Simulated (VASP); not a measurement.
# NiAgO2: the relaxed cell at several levels

How much does the cell of NiAgO2 depend on the functional? The levels: LDA, PBEsol, r2SCAN, r2SCAN + rVV10, r2SCAN + D4, vdW-DF-cx and PBEsol + D3(BJ). The start is a computed cell from the Materials Project.

Program: VASP 6.6.1. Level of theory: LDA, spin-polarised from a ferromagnetic start; plane waves and PAW (Ni, Ag, O), in the first sound run; inputs show where later runs differ. Results are calculated unless marked as measured.

Most raw output is cut from this account.

## (1) The starting structure

Before any relaxation, the start is as follows. The structure is hexagonal, space group P6_3/mmc (No. 194). Conventional cell: a = 2.999 Å, b = 2.999 Å, c = 12.315 Å, α = 90.00°, β = 90.00°, γ = 120.00°. Nearest to Ni lie 6 O at 2.00 Å. Nearest to Ag lie 2 O at 2.07 Å. Nearest to O lie 3 Ni at 2.00 Å and 1 Ag at 2.07 Å. Farther neighbours and most contacts between anions are not listed.

As a file:

```cif
data_structure
_symmetry_space_group_name_H-M 'P 1'
_symmetry_Int_Tables_number 1
_cell_length_a 2.9992
_cell_length_b 2.9992
_cell_length_c 12.3151
_cell_angle_alpha 90.000
_cell_angle_beta 90.000
_cell_angle_gamma 120.000
_cell_volume 95.93
loop_
_atom_site_label
_atom_site_type_symbol
_atom_site_fract_x
_atom_site_fract_y
_atom_site_fract_z
_atom_site_occupancy
Ni1 Ni 0.00000 0.00000 0.50000 1
Ni2 Ni 0.00000 0.00000 0.00000 1
Ag3 Ag 0.66667 0.33333 0.75000 1
Ag4 Ag 0.33333 0.66667 0.25000 1
O5 O 0.33333 0.66667 0.41806 1
O6 O 0.66667 0.33333 0.91806 1
O7 O 0.66667 0.33333 0.58194 1
O8 O 0.33333 0.66667 0.08194 1
```

## (2) Relaxation with LDA

The start need not lie at this functional's minimum. ISIF = 3 frees volume, shape and positions, and EDIFFG sets the threshold on forces and stress at which the search stops. LDA, the lowest rung, knows the local density alone.

Contents of INCAR:

```
SYSTEM = NiAgO2
PREC = Accurate
ENCUT = 560
EDIFF = 1E-06
NELM = 100
ISMEAR = -1
SIGMA = 0.05
LREAL = .FALSE.
ALGO = Normal
GGA = CA
NBANDS = 47
ISPIN = 2
MAGMOM = 1 1 0 0 0 0 0 0
LASPH = .TRUE.
LMAXMIX = 4
LORBIT = 11
LWAVE = .FALSE.
LCHARG = .FALSE.
KPAR = 8
IBRION = 2
NSW = 60
ISIF = 3
EDIFFG = -0.01
```

Contents of POSCAR:

```
NiAgO2
1.0
    2.9991629743      0.0000000000      0.0000000000
   -1.4995814871      2.5973513258      0.0000000000
    0.0000000000      0.0000000000     12.3151270000
Ni Ag O
2 2 4
Direct
    0.0000000000      0.0000000000      0.5000000000
    0.0000000000      0.0000000000      0.0000000000
    0.6666666700      0.3333333300      0.7500000000
    0.3333333300      0.6666666700      0.2500000000
    0.3333333300      0.6666666700      0.4180620000
    0.6666666700      0.3333333300      0.9180620000
    0.6666666700      0.3333333300      0.5819380000
    0.3333333300      0.6666666700      0.0819380000
```

Contents of KPOINTS:

```
Automatic mesh
0
Gamma
10 10 3
0 0 0
```

Potentials, in the order of the species: Ni, Ag and O (PBE family, release 64).

Launch:

```
> mpirun -np 8 vasp_std
```

Wall time 2.2 min (8 MPI ranks of Intel Xeon 6975P-C (Granite Rapids), shared host); peak memory 3 GiB.

The moments of the start collapse, so the state is non-magnetic; other starts or orders were not tried. The PAW data sets were made with PBE, though LDA sets exist; this is a small mismatch. After so large a change of volume the plane waves of the start cell no longer fit, so the final stress carries a basis-set error. Oxides and halides of Ni are often magnetic insulators, and a metal at this level, without U or exact exchange, may be an artefact. The run keeps the 24 symmetry operations of its start, so it cannot find a distortion of lower symmetry.

Relaxation path:

```tsv
step	energy less that of the first step (eV)	largest force (eV/Å)	pressure (GPa)	volume (Å³)
1	0.0000	1.0356	-17.57	95.93
2	-0.2136	0.6966	22.94	78.81
3	-0.6892	0.2981	0.15	85.84
4	-0.6895	0.2767	0.63	85.65
5	-0.7241	0.1798	0.54	85.55
6	-0.7242	0.1582	0.49	85.56
7	-0.7274	0.0323	-0.77	85.92
8	-0.7274	0.0416	-0.70	85.89
9	-0.7287	0.0071	-0.02	85.52
```

```tsv
conventional cell, symmetrised	before	after	change
a (Å)	2.999	2.858	-4.7 %
b (Å)	2.999	2.858	-4.7 %
c (Å)	12.315	12.091	-1.8 %
volume (Å³/atom)	11.99	10.69	-10.9 %
```

The atoms that moved most (Å, as changes of fractional coordinates times the final cell):

```tsv
atom	dx	dy	dz	length
O5	0.000	0.000	0.031	0.031
O8	0.000	0.000	-0.031	0.031
O7	0.000	0.000	-0.031	0.031
O6	0.000	0.000	0.031	0.031
```

The relaxed structure:

```
Ni Ag O
1.0
     2.85774    0.00000    0.00000
    -1.42887    2.47488    0.00000
     0.00000    0.00000   12.09141
Ni Ag O
2 2 4
Cartesian
  0.0000 0.0000 6.0457
  0.0000 0.0000 0.0000
  1.4289 0.8250 9.0686
  0.0000 1.6499 3.0229
  0.0000 1.6499 5.0858
  1.4289 0.8250 11.1315
  1.4289 0.8250 7.0056
  0.0000 1.6499 0.9599
```

This step gave:

* electrons: 66
* bands: 47
* irreducible k-points: 28
* symmetry operations: 24
* free energy (TOTEN): -48.90 eV
* energy at zero smearing: -48.88 eV
* Fermi energy: 7.198 eV
* pressure: -0.02086 GPa
* metallic: yes
* SCF cycles over all ionic steps: 95

The spin moment in the PAW sphere vanishes on all atoms.

It ends with a largest force of 0.007 eV/Å and a pressure of -0.02 GPa. The conventional cell has a = 2.858 and c = 12.091 Å. The moments are lost on the way, which shrinks a magnet's cell; a magnetic solution may have been missed.

## (3) Relaxation with PBEsol

This step: PBEsol, spin-polarised from a ferromagnetic start; plane waves and PAW (Ni, Ag, O) (VASP 6.6.1).

PBEsol restores the gradient expansion of exchange and is tuned for the cells of solids.

Changes to INCAR since step 2:

```diff
@@ -9,3 +9,3 @@
 ALGO = Normal
-GGA = CA
+GGA = PS
 NBANDS = 47
```

POSCAR is that of step 2.

KPOINTS is that of step 2.

Launch:

```
> mpirun -np 8 vasp_std
```

Run time: 2.2 min. Hardware: 8 MPI ranks; peak memory 3.4 GiB.

The magnetic state follows from one typed start and may not be the lowest. The PAW data sets were made with PBE, which is usual practice but a small mismatch for other functionals.

Step by step:

```tsv
step	energy less that of the first step (eV)	largest force (eV/Å)	pressure (GPa)	volume (Å³)
1	0.0000	0.8753	-11.73	95.93
2	-0.1905	0.3104	11.54	84.25
3	-0.3430	0.2498	0.63	88.58
4	-0.3604	0.0556	0.01	88.77
5	-0.3604	0.0510	0.04	88.77
6	-0.3609	0.0170	-0.16	88.81
7	-0.3609	0.0010	-0.27	88.82
8	-0.3610	0.0070	0.11	88.60
```

```tsv
conventional cell, symmetrised	before	after	change
a (Å)	2.999	2.900	-3.3 %
b (Å)	2.999	2.900	-3.3 %
c (Å)	12.315	12.163	-1.2 %
volume (Å³/atom)	11.99	11.08	-7.6 %
```

The atoms that moved most (Å, as changes of fractional coordinates times the final cell):

```tsv
atom	dx	dy	dz	length
O6	0.000	0.000	0.033	0.033
O7	0.000	0.000	-0.033	0.033
O5	0.000	0.000	0.033	0.033
O8	0.000	0.000	-0.033	0.033
```

The relaxed structure:

```cif
data_structure
_symmetry_space_group_name_H-M 'P 1'
_symmetry_Int_Tables_number 1
_cell_length_a 2.9003
_cell_length_b 2.9003
_cell_length_c 12.1628
_cell_angle_alpha 90.000
_cell_angle_beta 90.000
_cell_angle_gamma 120.000
_cell_volume 88.60
loop_
_atom_site_label
_atom_site_type_symbol
_atom_site_fract_x
_atom_site_fract_y
_atom_site_fract_z
_atom_site_occupancy
Ni1 Ni 0.00000 0.00000 0.50000 1
Ni2 Ni 0.00000 0.00000 0.00000 1
Ag3 Ag 0.66667 0.33333 0.75000 1
Ag4 Ag 0.33333 0.66667 0.25000 1
O5 O 0.33333 0.66667 0.42078 1
O6 O 0.66667 0.33333 0.92078 1
O7 O 0.66667 0.33333 0.57922 1
O8 O 0.33333 0.66667 0.07922 1
```

This step gave:

| Item | Value |
| --- | --- |
| free energy (TOTEN) | -44.72 eV |
| energy at zero smearing | -44.70 eV |
| Fermi energy | 6.801 eV |
| pressure | 0.1120 GPa |
| moment of the cell, from the last line of the log | 1.447 μB |
| SCF cycles over all ionic steps | 83 |

Spin moment in the PAW sphere by atom:

```tsv
atom	spin moment in the PAW sphere (μB)
Ni1	0.540
Ni2	0.540
Ag3	0.012
Ag4	0.012
O5	0.064
O6	0.064
O7	0.064
O8	0.064
```

It ends at 11.08 Å³/atom, -7.6 % from the start, with 0.11 GPa left. The conventional cell has a = 2.900 and c = 12.163 Å. The largest moment is 0.54 μB.

## (4) Relaxation with r2SCAN

This step: r2SCAN, spin-polarised from a ferromagnetic start; plane waves and PAW (Ni, Ag, O) (VASP 6.6.1).

r2SCAN adds the kinetic-energy density, costs more than a GGA and is run with LASPH.

Changes to INCAR since step 3:

```diff
@@ -9,3 +9,4 @@
 ALGO = Normal
-GGA = PS
+METAGGA = R2SCAN
+LASPH = .TRUE.
 NBANDS = 47
@@ -13,3 +14,2 @@
 MAGMOM = 1 1 0 0 0 0 0 0
-LASPH = .TRUE.
 LMAXMIX = 4
```

POSCAR is that of step 3.

KPOINTS is that of step 3.

Launch:

```
> mpirun -np 8 vasp_std
```

Elapsed: 5.9 min, on 8 MPI ranks; peak memory 3.6 GiB; 47 min of CPU time.

Step by step:

```tsv
step	energy less that of the first step (eV)	largest force (eV/Å)	pressure (GPa)	volume (Å³)
1	0.0000	0.6491	-8.67	95.93
2	-0.1107	0.2509	7.69	87.21
3	-0.1880	0.1557	0.48	90.42
4	-0.1972	0.0656	-0.08	90.57
5	-0.1974	0.0384	0.00	90.55
6	-0.1974	0.0405	-0.04	90.55
7	-0.1976	0.0186	-0.06	90.53
8	-0.1977	0.0054	-0.13	90.51
9	-0.1977	0.0003	-0.09	90.51
```

```tsv
conventional cell, symmetrised	before	after	change
a (Å)	2.999	2.925	-2.5 %
b (Å)	2.999	2.925	-2.5 %
c (Å)	12.315	12.217	-0.8 %
volume (Å³/atom)	11.99	11.31	-5.7 %
```

The atoms that moved most (Å, as changes of fractional coordinates times the final cell):

```tsv
atom	dx	dy	dz	length
O8	0.000	0.000	-0.023	0.023
O7	0.000	0.000	-0.023	0.023
O6	0.000	0.000	0.023	0.023
O5	0.000	0.000	0.023	0.023
```

Final coordinates:

```xyz
8
Lattice="2.9247 0.0000 0.0000 -1.4624 2.5329 0.0000 0.0000 0.0000 12.2173" Properties=species:S:1:pos:R:3 pbc="T T T"
Ni    0.0000    0.0000    6.1086
Ni    0.0000    0.0000    0.0000
Ag    1.4624    0.8443    9.1630
Ag    0.0000    1.6886    3.0543
O     0.0000    1.6886    5.1311
O     1.4624    0.8443   11.2397
O     1.4624    0.8443    7.0862
O     0.0000    1.6886    0.9776
```

It ends at 11.31 Å³/atom, -5.7 % from the start, with -0.09 GPa left. The conventional cell has a = 2.925 and c = 12.217 Å. The largest moment is 0.99 μB.

## (5) Relaxation with r2SCAN + rVV10

This step: r2SCAN with rVV10, spin-polarised from a ferromagnetic start; plane waves and PAW (Ni, Ag, O) (VASP 6.6.1).

LUSE_VDW switches on a nonlocal correlation term for dispersion.

Changes to INCAR since step 4:

```diff
@@ -10,2 +10,6 @@
 METAGGA = R2SCAN
+LUSE_VDW = .TRUE.
+IVDW_NL = 2
+BPARAM = 11.95
+CPARAM = 0.0093
 LASPH = .TRUE.
```

POSCAR is that of step 4.

KPOINTS is that of step 4.

Launch:

```
> mpirun -np 8 vasp_std
```

Elapsed: 14 min, on 8 MPI ranks; peak memory 5.2 GiB; 1.8 h of CPU time.

Step by step:

```tsv
step	energy less that of the first step (eV)	largest force (eV/Å)	pressure (GPa)	volume (Å³)
1	0.0000	0.6426	-10.29	95.93
2	-0.1275	0.3322	9.91	85.63
3	-0.2476	0.1377	0.38	89.59
4	-0.2476	0.1257	0.58	89.46
5	-0.2591	0.1095	0.17	89.50
6	-0.2593	0.0812	0.25	89.49
7	-0.2601	0.0129	-0.35	89.69
8	-0.2601	0.0201	-0.21	89.68
9	-0.2601	0.0174	-0.25	89.68
10	-0.2603	0.0014	-0.06	89.53
```

```tsv
conventional cell, symmetrised	before	after	change
a (Å)	2.999	2.912	-2.9 %
b (Å)	2.999	2.912	-2.9 %
c (Å)	12.315	12.194	-1.0 %
volume (Å³/atom)	11.99	11.19	-6.7 %
```

The atoms that moved most (Å, as changes of fractional coordinates times the final cell):

```tsv
atom	dx	dy	dz	length
O8	0.000	0.000	-0.020	0.020
O5	0.000	0.000	0.020	0.020
O7	0.000	0.000	-0.020	0.020
O6	0.000	0.000	0.020	0.020
```

Final coordinates:

```
Ni Ag O
1.0
     2.91167    0.00000    0.00000
    -1.45584    2.52158    0.00000
     0.00000    0.00000   12.19373
Ni Ag O
2 2 4
Direct
  0.00000 0.00000 0.50000
  0.00000 0.00000 0.00000
  0.66667 0.33333 0.75000
  0.33333 0.66667 0.25000
  0.33333 0.66667 0.41971
  0.66667 0.33333 0.91971
  0.66667 0.33333 0.58029
  0.33333 0.66667 0.08029
```

It ends at 11.19 Å³/atom, -6.7 % from the start, with -0.06 GPa left. The conventional cell has a = 2.912 and c = 12.194 Å. The largest moment is 0.98 μB. Against plain r2SCAN, the dispersion term moves a by -0.4 % and c by -0.2 %.

## (6) Relaxation with r2SCAN + D4

This step: r2SCAN with D4, spin-polarised from a ferromagnetic start; plane waves and PAW (Ni, Ag, O) (VASP 6.6.1).

A dispersion term adds the long-range attraction that semilocal functionals lack. D4 lets the coefficients depend on atomic charges too.

Changes to INCAR since step 5:

```diff
@@ -10,6 +10,7 @@
 METAGGA = R2SCAN
-LUSE_VDW = .TRUE.
-IVDW_NL = 2
-BPARAM = 11.95
-CPARAM = 0.0093
+IVDW = 13
+VDW_S6 = 1
+VDW_S8 = 0.6018749
+VDW_A1 = 0.51559235
+VDW_A2 = 5.77342911
 LASPH = .TRUE.
```

POSCAR is that of step 5.

KPOINTS is that of step 5.

Launch:

```
> mpirun -np 8 vasp_std
```

Wall time 6.9 min (8 MPI ranks); peak memory 3.6 GiB; 55 min of CPU time.

It ends at 11.21 Å³/atom, -6.5 % from the start, with -0.09 GPa left. The conventional cell has a = 2.914 and c = 12.194 Å. The largest moment is 0.99 μB. Against plain r2SCAN, the dispersion term moves a by -0.4 % and c by -0.2 %.

## (7) Relaxation with vdW-DF-cx

This step: vdW-DF-cx, spin-polarised from a ferromagnetic start; plane waves and PAW (Ni, Ag, O) (VASP 6.6.1).

vdW-DF-cx takes its exchange from the same plasmon model as its correlation.

Changes to INCAR since step 6:

```diff
@@ -9,8 +9,5 @@
 ALGO = Normal
-METAGGA = R2SCAN
-IVDW = 13
-VDW_S6 = 1
-VDW_S8 = 0.6018749
-VDW_A1 = 0.51559235
-VDW_A2 = 5.77342911
+GGA = CX
+AGGAC = 0
+LUSE_VDW = .TRUE.
 LASPH = .TRUE.
```

POSCAR is that of step 6.

KPOINTS is that of step 6.

Launch:

```
> mpirun -np 8 vasp_std
```

Elapsed: 9.3 min, on 8 MPI ranks; peak memory 5.8 GiB; 74 min of CPU time.

It ends at 11.17 Å³/atom, -6.9 % from the start, with 0.10 GPa left. The conventional cell has a = 2.904 and c = 12.233 Å. The largest moment is 0.53 μB.

## (8) Relaxation with PBEsol + D3(BJ)

This step: PBEsol with D3(BJ), spin-polarised from a ferromagnetic start; plane waves and PAW (Ni, Ag, O) (VASP 6.6.1).

D3 with Becke-Johnson damping keeps a finite attraction at short range.

Changes to INCAR since step 7:

```diff
@@ -9,6 +9,4 @@
 ALGO = Normal
-GGA = CX
-AGGAC = 0
-LUSE_VDW = .TRUE.
-LASPH = .TRUE.
+GGA = PS
+IVDW = 12
 NBANDS = 47
@@ -16,2 +14,3 @@
 MAGMOM = 1 1 0 0 0 0 0 0
+LASPH = .TRUE.
 LMAXMIX = 4
```

POSCAR is that of step 7.

KPOINTS is that of step 7.

Launch:

```
> mpirun -np 8 vasp_std
```

The job ended after 2.4 min (8 MPI ranks; peak memory 3.5 GiB).

It ends at 10.88 Å³/atom, -9.2 % from the start, with -0.04 GPa left. The conventional cell has a = 2.880 and c = 12.123 Å. The largest moment is 0.52 μB. Against plain PBEsol, the dispersion term moves a by -0.7 % and c by -0.3 %.

## (9) The cells as a table

This step: relaxed cells at several levels; plane waves and PAW (VASP 6.6.1).

This step runs nothing: it gathers the runs above.

Lengths are those of the conventional cell; cost is the wall time of each run, as given at its step, times its ranks, without the set-up around it. Results by level, by row:

```tsv
level	volume (Å³/atom)	change from the start (%)	a (Å)	c (Å)	largest site moment (μB)	cost (core minutes)
LDA	10.69	-10.9	2.858	12.09	0	18
PBEsol	11.08	-7.6	2.9	12.16	0.54	17.6
r2SCAN	11.31	-5.7	2.925	12.22	0.99	47.5
r2SCAN + rVV10	11.19	-6.7	2.912	12.19	0.985	110
r2SCAN + D4	11.21	-6.5	2.914	12.19	0.986	55.3
vdW-DF-cx	11.17	-6.9	2.904	12.23	0.532	74.5
PBEsol + D3(BJ)	10.88	-9.2	2.88	12.12	0.519	19.5
```

## (10) Outcome

| Property | Result |
| --- | --- |
| volume, LDA | 10.69 Å³/atom |
| volume, PBEsol | 11.08 Å³/atom |
| volume, r2SCAN | 11.31 Å³/atom |
| volume, r2SCAN + rVV10 | 11.19 Å³/atom |
| volume, r2SCAN + D4 | 11.21 Å³/atom |
| volume, vdW-DF-cx | 11.17 Å³/atom |
| volume, PBEsol + D3(BJ) | 10.88 Å³/atom |

**Reading.** For NiAgO2 the levels give volumes between 10.69 Å³/atom (LDA) and 11.31 Å³/atom (r2SCAN), a spread of 5.8 %, while the cost of the finished runs spans a factor of 6.2. The costs hold the number of ionic steps as well as the price of the functional. r2SCAN, r2SCAN + rVV10 and r2SCAN + D4 ended with a moment of the cell far from the others (2.0, 2.0 and 2.0 against about 1.4 μB), so in another magnetic state, which bears on the volume. LDA ended without moments and the others with them, so the comparison mixes magnetic states. Adding rVV10 to r2SCAN changes the volume by -1.1 % (a by -0.4 % and c by -0.2 %). Adding D4 to r2SCAN changes the volume by -0.9 % (a by -0.4 % and c by -0.2 %). Adding D3(BJ) to PBEsol changes the volume by -1.7 % (a by -0.7 % and c by -0.3 %). Within 0.02 Å all end in space group P6_3/mmc; the runs can't lower the symmetry of the start. Only the typed magnetic starts were tried, so the magnetic ground state may differ and with it the other results. The largest site moment differs between levels, from 0.00 μB (LDA) to 0.99 μB (r2SCAN); larger moments and larger volumes go together in magnets, so the two can't be judged apart. Each is a single relaxation on the plane waves of the start cell, so larger changes of volume carry a basis-set error that was not tested here. Zero-point and thermal expansion are not included.

[Lines on the potential files, build, host, timing and source positions are cut from VASP's logs without a mark.]

[Logs are printed without paths, hosts, clocks, repeated set-up lines and the standing remarks that a program may print on its own settings, such as how far it seeks lower states.]

[Hosts, paths, dates, database ids (printed as entryN), source tags and the programs' standing remarks are cut or masked in the printed files.]

[A measured line is paired with the nearest computed mode of its activity, which favours agreement.]

[In band tables of VASP the shares of atoms and orbitals are scaled to a sum of 1 inside the atoms' spheres.]
